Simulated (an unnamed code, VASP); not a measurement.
**ZrAg3: VASP beside the unnamed code**

The input INCAR:

```
PREC = Accurate ; ENCUT = 520
EDIFF = 1E-6 ; ISMEAR = 0
SIGMA = 0.1 ; LREAL = F
LASPH = T ; NELM = 100
ALGO = Normal ; ISIF = 2
LWAVE = F ; LCHARG = T
GGA = PS ; LELF = T
LVHAR = T ; NBANDS = 30
```

KPOINTS

```
Automatic mesh
0
Gamma
  6 6 6
```

POSCAR

```
ZrAg3
1.0
    0.0000000000      3.2901534334      3.2901534334
    3.2901534334      0.0000000000      3.2901534334
    3.2901534334      3.2901534334      0.0000000000
Ag Zr
3 1
Direct
    0.2500000000      0.2500000000      0.2500000000
    0.7500000000      0.7500000000      0.7500000000
    0.5000000000      0.5000000000      0.5000000000
    0.0000000000      0.0000000000      0.0000000000
```

Input for the unnamed code:

```yaml
crystal:
  lattice:
    - [0.0, 3.2901534334, 3.2901534334]
    - [3.2901534334, 0.0, 3.2901534334]
    - [3.2901534334, 3.2901534334, 0.0]
  atoms:
    - { symbol: Ag, position: [0.25, 0.25, 0.25] }
    - { symbol: Ag, position: [0.75, 0.75, 0.75] }
    - { symbol: Ag, position: [0.5, 0.5, 0.5] }
    - { symbol: Zr, position: [0.0, 0.0, 0.0] }
basis:
  ecutwfc: 420
kpoints:
  mp_grid: { grid: [6, 6, 6] }
hamiltonian:
  xc: pbesol
scf:
  occupations: { method: gaussian, width: 0.1 }
output:
  forces: true
  stress: true
  eigenvalues: true
```

Alike in both runs: task single point; functional PBEsol; k mesh 6 × 6 × 6; occupations gaussian, width 0.1 eV; no spin polarisation.

```csv
,VASP,unnamed code
version,VASP 6.6.1,unnamed code
potentials or method,"VASP PAW PBE potentials, release 64 (Ag, Zr_sv)","scalar-relativistic, plane waves, PAW"
plane-wave cutoff (eV),520,420
valence electrons in the cell,45,69
```

VASP gave:

```
gap on the k mesh at the Fermi level (eV) : none
pressure (GPa)                            : -0.2
```

Problem. What did the unnamed code give for the same quantities?

Solution. gap on the k mesh at the Fermi level (eV): none; pressure (GPa): 0.0.

A gap of «none» marks a metal or a gap that the smearing closes. The two sets of potentials don't hold the same shells in valence.

Caveats: the PAW data sets were made with another functional, which shifts forces and pressure a little (VASP).

Time and hardware:

|  | VASP | unnamed code |
| --- | --- | --- |
| wall time | not given | 5 s |
| run on | 1 core | 1 thread |
| processor | Intel Xeon 6975P-C (Granite Rapids) | not recorded |
| launch command | `mpirun -np 1 vasp_std > vasp.out` | `dft run input.yaml --threads 1 --pin off --max-ram 1331MiB --backend cpu --events-out ev --progress --plain --runs-dir out` |

Each run was timed once on a host shared with other jobs, which can slow it. A run may also have computed things that aren't shown. The unnamed code was a development build.
